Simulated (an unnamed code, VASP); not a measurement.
# Be36H (interstitial H in hcp Be, hop from a tetrahedral to the next octahedral site) in two plane-wave programs, part 2 of 2

One calculation is typed for both programs; each brings its own data sets. How far apart do they land? The unnamed-code run is a path of several images between two structures; VASP solves one of them, and the two are compared there.

VASP 6.6.1 and the unnamed code.

So far: Set-up; the unnamed code: path of images, r2SCAN.

### Step 3. VASP: single point, r2SCAN, pair 1

Level of this step: r2SCAN; plane waves and PAW (Be, H) (VASP).

The same cell, functional, mesh and smearing now go to VASP, with its own data sets.

Lines of VASP's logs that name or quote its potential files are left out.

INCAR reads:

```
SYSTEM = Be36H
PREC = Accurate
ENCUT = 580
EDIFF = 1E-06
NELM = 120
ISMEAR = 1
SIGMA = 0.1
LREAL = Auto
ALGO = Normal
METAGGA = R2SCAN
LASPH = .TRUE.
NBANDS = 64
LORBIT = 11
LWAVE = .FALSE.
LCHARG = .FALSE.
ISIF = 2
GGA_COMPAT = .FALSE.
LMIXTAU = .TRUE.
KPAR = 4
```

POSCAR reads:

```
Be36H
1.0
    6.7830032767      0.0000000000      0.0000000000
   -3.3915016384      5.8742531516      0.0000000000
    0.0000000000      0.0000000000      7.1402386332
Be H
36 1
Direct
    0.1118476771      0.2224245306      0.1251455373
    0.2206337577      0.1079163570      0.3749572161
    0.1075371678      0.2192648098      0.6267713490
    0.2226935822      0.1120501591      0.8757148495
    0.1128639252      0.5572618196      0.1240177038
    0.1986637706      0.4356203136      0.3705301932
    0.1103519538      0.5572701611      0.6264227612
    0.2215799308      0.4448184190      0.8743382849
    0.1109041113      0.8885037579      0.1265218218
    0.2213808870      0.7777160572      0.3758329571
    0.1113798742      0.8894635395      0.6252594947
    0.2228559634      0.7794578956      0.8759501357
    0.4439331207      0.2224391708      0.1251577217
    0.5544829203      0.1098331964      0.3765882540
    0.4450911403      0.2192685550      0.6267570637
    0.5566048225      0.1116816016      0.8765166434
    0.4437358767      0.5541477216      0.1190758522
    0.5703259247      0.4356788742      0.3705544220
    0.4464069029      0.5594210728      0.6343930830
    0.5565907788      0.4448133120      0.8743195180
    0.4443859035      0.8879108315      0.1272472878
    0.5584244625      0.7834727039      0.3761008753
    0.4446566240      0.8887654082      0.6262306107
    0.5571491678      0.7809663427      0.8781265336
    0.7783528915      0.2233500951      0.1290245393
    0.8886878450      0.1098114064      0.3765832122
    0.7774914704      0.2216245991      0.6248987225
    0.8883914410      0.1116776862      0.8765190243
    0.7777121484      0.5572401998      0.1240452939
    0.8905932985      0.4478453570      0.3763556287
    0.7801974741      0.5572599470      0.6263828465
    0.8886240779      0.4439372858      0.8754242430
    0.7768321209      0.8879004472      0.1272552707
    0.8896268754      0.7777000552      0.3758392594
    0.7774075394      0.8887237007      0.6262168857
    0.8899043590      0.7794544909      0.8759456541
    0.4198126065      0.5062035842      0.4373916840
```

KPOINTS reads:

```
Automatic mesh
0
Gamma
5 5 4
0 0 0
```

The projector-augmented-wave data sets are Be and H (PBE family, release 64).

Started as:

```
> mpirun -np 4 vasp_std
```

Numbers of over 12 decimals in the logs are rounded to 6 here.

What it wrote:

```text
[banner, memory and clock lines left out]
running    4 mpi-ranks, on    1 nodes
[...]
|                                                                             |
|               ----> ADVICE to this user running VASP <----                  |
|                                                                             |
|     You enforced a specific xc type in the INCAR file but a different       |
|     [... a line on the potential file left out ...]
|     I HOPE YOU KNOW WHAT YOU ARE DOING!                                     |
|                                                                             |

 LDA part: xc-table for (None), standard interpolation
 POSCAR, INCAR and KPOINTS ok, starting setup
[...]
entering main loop
       N       E                     dE             d eps       ncg     rms          rms(c)
DAV:   1     0.843704423437E+02    0.84370E+02   -0.31369E+04  6528   0.111E+03
DAV:   2    -0.150792758560E+03   -0.23516E+03   -0.21793E+03  8392   0.200E+02
DAV:   3    -0.162959679618E+03   -0.12167E+02   -0.11831E+02  8264   0.367E+01
DAV:   4    -0.163138636818E+03   -0.17896E+00   -0.17809E+00  8192   0.515E+00
[...]
DAV:  16    -0.157603025465E+03   -0.14399E-05   -0.14667E-06  6368   0.641E-03    0.743E-04
DAV:  17    -0.157603024456E+03    0.10093E-05   -0.66073E-07  4416   0.320E-03    0.632E-04
DAV:  18    -0.157603024414E+03    0.41950E-07   -0.15894E-07  4416   0.193E-03
   1 F= -.15760302E+03 E0= -.15760346E+03  d E =0.130472E-02
```

From OUTCAR (step 3):

```text
  Total        5.1842938      3.6223907      3.3333537      0.0007289      0.2805859     -0.0005570
  in kB       29.1952888     20.3994502     18.7717416      0.0041049      1.5801161     -0.0031366
  external PRESSURE =      22.7888268 kB  Pullay stress =       0.0000000 kB

 POSITION                                       TOTAL-FORCE (eV/Angst)
 -----------------------------------------------------------------------------------
      0.00431      1.30658      0.89357         0.002150     -0.017632      0.010956
      1.13056      0.63393      2.67728        -0.000473      0.008564      0.027096
     -0.01421      1.28802      4.47530         0.027812     -0.002330     -0.001790
      1.13051      0.65821      6.25281         0.000062     -0.018355      0.015547
     -1.12440      3.27350      0.88552         0.004774     -0.011608      0.027536
     -0.12987      2.55894      2.64567        -0.046839     -0.097706      0.027909
     -1.14147      3.27355      4.47281         0.010664     -0.021662      0.003352
     -0.00563      2.61298      6.24298        -0.008028     -0.017515      0.014077
     -2.26110      5.21930      0.90340         0.000385     -0.008866      0.013084
     -1.13600      4.56850      2.68354        -0.010590     -0.005000      0.008590
     -2.26113      5.22493      4.46450         0.000908     -0.023336      0.012950
     -1.13190      4.57873      6.25449         0.001655     -0.017777      0.011174
      2.25680      1.30666      0.89366        -0.003039     -0.017706      0.010383
      3.38856      0.64519      2.68893         0.002174     -0.042961      0.008906
[...]
-----------------------------------------------------------------------------------
    total drift:                               -0.000598      0.004523     -0.022203

  FREE ENERGIE OF THE ION-ELECTRON SYSTEM (eV)
  ---------------------------------------------------
  free  energy   TOTEN  =      -157.6030244139 eV

  energy  without entropy=     -157.6043291342  energy(sigma->0) =     -157.60345932

[... 2 further parts left out ...]
[key lines of the parts left out:]
E-fermi :   7.6019
```

The run ends at a pressure of 2.28 GPa, with forces up to 0.95 eV/Å.

### Step 4. Side by side

Known differences besides the potentials themselves: VASP keeps PBE cores, the unnamed code makes them for the functional; the cutoff is 500 eV in the unnamed code and 580 eV in VASP (PREC = Accurate, projectors in real space). Total energies have different zeros and are not compared.

Forces on 7 of the 37 atoms, those with the largest forces and the largest differences (eV/Å; atoms numbered as in POSCAR):

| atom | unnamed code x, y, z | VASP x, y, z |
| --- | --- | --- |
| Be6 | -0.032, -0.094, 0.035 | -0.047, -0.098, 0.028 |
| Be14 | 0.002, -0.040, 0.009 | 0.002, -0.043, 0.009 |
| Be18 | 0.033, -0.098, 0.032 | 0.049, -0.102, 0.025 |
| Be19 | -0.002, -0.095, 0.032 | -0.002, -0.091, 0.051 |
| Be22 | -0.002, -0.069, 0.031 | -0.002, -0.072, 0.028 |
| Be26 | -0.002, -0.039, 0.010 | -0.002, -0.042, 0.009 |
| H37 | -0.005, 0.851, -0.418 | -0.005, 0.854, -0.422 |

The forces differ by 3.3 meV/Å r.m.s., which is 3.6 % of the r.m.s. force of 0.093 eV/Å (both taken over all components).

### Step 5. The unnamed code: path of images, r2SCAN

With cell and atoms fixed, the geometry can't cause a difference; cores, projectors, grids and the points listed under the comparison can.

The unnamed-code run is a path of several images between two structures; VASP solves one of them, and the two are compared there.

This is the run of step 2 again, met here at its other cell.

### Step 6. VASP: single point, r2SCAN, pair 2

The same cell, functional, mesh and smearing now go to VASP, with its own data sets.

INCAR is that of step 3.

POSCAR reads:

```
Be36H
1.0
    6.7830032767      0.0000000000      0.0000000000
   -3.3915016384      5.8742531516      0.0000000000
    0.0000000000      0.0000000000      7.1402386332
Be H
36 1
Direct
    0.1115164626      0.2220820190      0.1251045022
    0.2197023079      0.1060510986      0.3741930960
    0.1052556671      0.2180985339      0.6276127774
    0.2227283903      0.1121065066      0.8755205983
    0.1121604528      0.5567706933      0.1232103078
    0.2035314143      0.4411427177      0.3690705781
    0.1098983378      0.5574255851      0.6268283499
    0.2217133795      0.4446306505      0.8742013146
    0.1104183320      0.8875209947      0.1264737842
    0.2215564596      0.7766990768      0.3760962536
    0.1115253146      0.8897331908      0.6252101967
    0.2227520807      0.7793574573      0.8759462143
    0.4439070319      0.2220871260      0.1251031017
    0.5551137483      0.1112679320      0.3767400697
    0.4462132648      0.2180842342      0.6276087159
    0.5561829691      0.1108806487      0.8771346900
    0.4438904100      0.5544573780      0.1209704667
    0.5709759833      0.4411674017      0.3690778608
    0.4492698197      0.5651920192      0.6340237676
    0.5562719555      0.4446282672      0.8741628005
    0.4440731390      0.8886074306      0.1273278173
    0.5602584703      0.7871834735      0.3749913886
    0.4446556568      0.8881127295      0.6262443358
    0.5571977697      0.7810635466      0.8797917440
    0.7781632858      0.2229900493      0.1284634936
    0.8894825653      0.1112575477      0.3767329270
    0.7767164843      0.2200758065      0.6260643698
    0.8880153585      0.1108777547      0.8771436533
    0.7779354864      0.5567569043      0.1232307553
    0.8901052487      0.4468716162      0.3768344643
    0.7808157170      0.5574152008      0.6267884352
    0.8885431404      0.4437689239      0.8752847518
    0.7778425699      0.8886033450      0.1273366405
    0.8884523241      0.7766943103      0.3761010154
    0.7767715803      0.8880871943      0.6262325714
    0.8899180142      0.7793656286      0.8759400521
    0.3882536062      0.4431206713      0.4625252978
```

KPOINTS is that of step 3.

Started as:

```
> mpirun -np 4 vasp_std
```

What it wrote:

```text
[banner, memory and clock lines left out]
running    4 mpi-ranks, on    1 nodes
[...]
[... a notice as in an earlier step ...]

 LDA part: xc-table for (None), standard interpolation
 POSCAR, INCAR and KPOINTS ok, starting setup
[...]
entering main loop
       N       E                     dE             d eps       ncg     rms          rms(c)
DAV:   1     0.842819420065E+02    0.84282E+02   -0.31366E+04  6528   0.111E+03
DAV:   2    -0.150624135665E+03   -0.23491E+03   -0.21780E+03  8408   0.200E+02
DAV:   3    -0.162719226933E+03   -0.12095E+02   -0.11761E+02  8232   0.365E+01
DAV:   4    -0.162896893388E+03   -0.17767E+00   -0.17672E+00  8216   0.514E+00
[...]
DAV:  13    -0.157360597009E+03    0.14118E-02   -0.54507E-04  7288   0.122E-01    0.936E-03
DAV:  14    -0.157360609041E+03   -0.12031E-04   -0.22850E-05  8120   0.213E-02    0.327E-03
DAV:  15    -0.157360609494E+03   -0.45314E-06   -0.83056E-06  7416   0.141E-02
   1 F= -.15736061E+03 E0= -.15736030E+03  d E =-.927281E-03
```

Hardware: 4 MPI ranks of Intel Xeon Platinum 8259CL at 2.50GHz (Skylake/Cascade Lake), shared host.

From OUTCAR (step 6):

```text
  Total        5.3352181      4.0351306      2.6734406      0.0004819      0.2354624     -0.0014237
  in kB       30.0452175     22.7237900     15.0554487      0.0027137      1.3260039     -0.0080176
  external PRESSURE =      22.6081520 kB  Pullay stress =       0.0000000 kB

 POSITION                                       TOTAL-FORCE (eV/Angst)
 -----------------------------------------------------------------------------------
      0.00322      1.30457      0.89328         0.001064     -0.003161     -0.001583
      1.13057      0.62297      2.67183        -0.000496      0.001013      0.001105
     -0.02573      1.28117      4.48130         0.002296      0.002678     -0.002047
      1.13056      0.65854      6.25143        -0.000074      0.001514     -0.000163
     -1.12750      3.27061      0.87975        -0.002094      0.002045      0.000679
     -0.11558      2.59138      2.63525        -0.012449     -0.000442     -0.013020
     -1.14507      3.27446      4.47570         0.002004     -0.000221     -0.001726
     -0.00408      2.61187      6.24201        -0.004246     -0.000944      0.000102
     -2.26106      5.21352      0.90305         0.000202     -0.002995     -0.002078
     -1.13136      4.56253      2.68542         0.001018     -0.000376     -0.000484
     -2.26105      5.22652      4.46415         0.000267     -0.000352      0.000823
     -1.13226      4.57814      6.25446         0.001297      0.001443     -0.001432
      2.25781      1.30460      0.89327        -0.001508     -0.002727     -0.001550
      3.38797      0.65362      2.69001        -0.001627     -0.000190     -0.001325
[...]
-----------------------------------------------------------------------------------
    total drift:                                0.000266      0.000080     -0.017309

  FREE ENERGIE OF THE ION-ELECTRON SYSTEM (eV)
  ---------------------------------------------------
  free  energy   TOTEN  =      -157.3606094939 eV

  energy  without entropy=     -157.3596822128  energy(sigma->0) =     -157.36030040

[... 1 part as in an earlier step ...]

[... 1 further part left out ...]
[key lines of the parts left out:]
E-fermi :   7.6253
```

The run ends at a pressure of 2.26 GPa, with forces up to 0.036 eV/Å.

### Step 7. Side by side

The largest component of a force difference here is 19 meV/Å.

### Step 8. Summary of results

```yaml
r_m_s_force_difference_single_point_r2scan_pair_1: 3.3 meV/Å
r_m_s_force_difference_single_point_r2scan_pair_2: 3.9 meV/Å
```

**Reading.** The r.m.s. force difference is 3.9 meV/Å (single point, r2SCAN, pair 2), within the 12 meV/Å picked in this series as the mark of a large difference. Such differences can come from data sets, numerical settings and the points named under the comparisons, not from the functional's error against experiment.

[Lines on the potential files, build, host, timing and source positions are cut from VASP's logs without a mark.]

[Logs are printed without paths, hosts, clocks, repeated set-up lines and the standing remarks that a program may print on its own settings, such as how far it seeks lower states.]

[Hosts, paths, dates, database ids (printed as entryN), source tags and the programs' standing remarks are cut or masked in the printed files.]

[VASP runs that did not converge can be left out without a line of their own.]
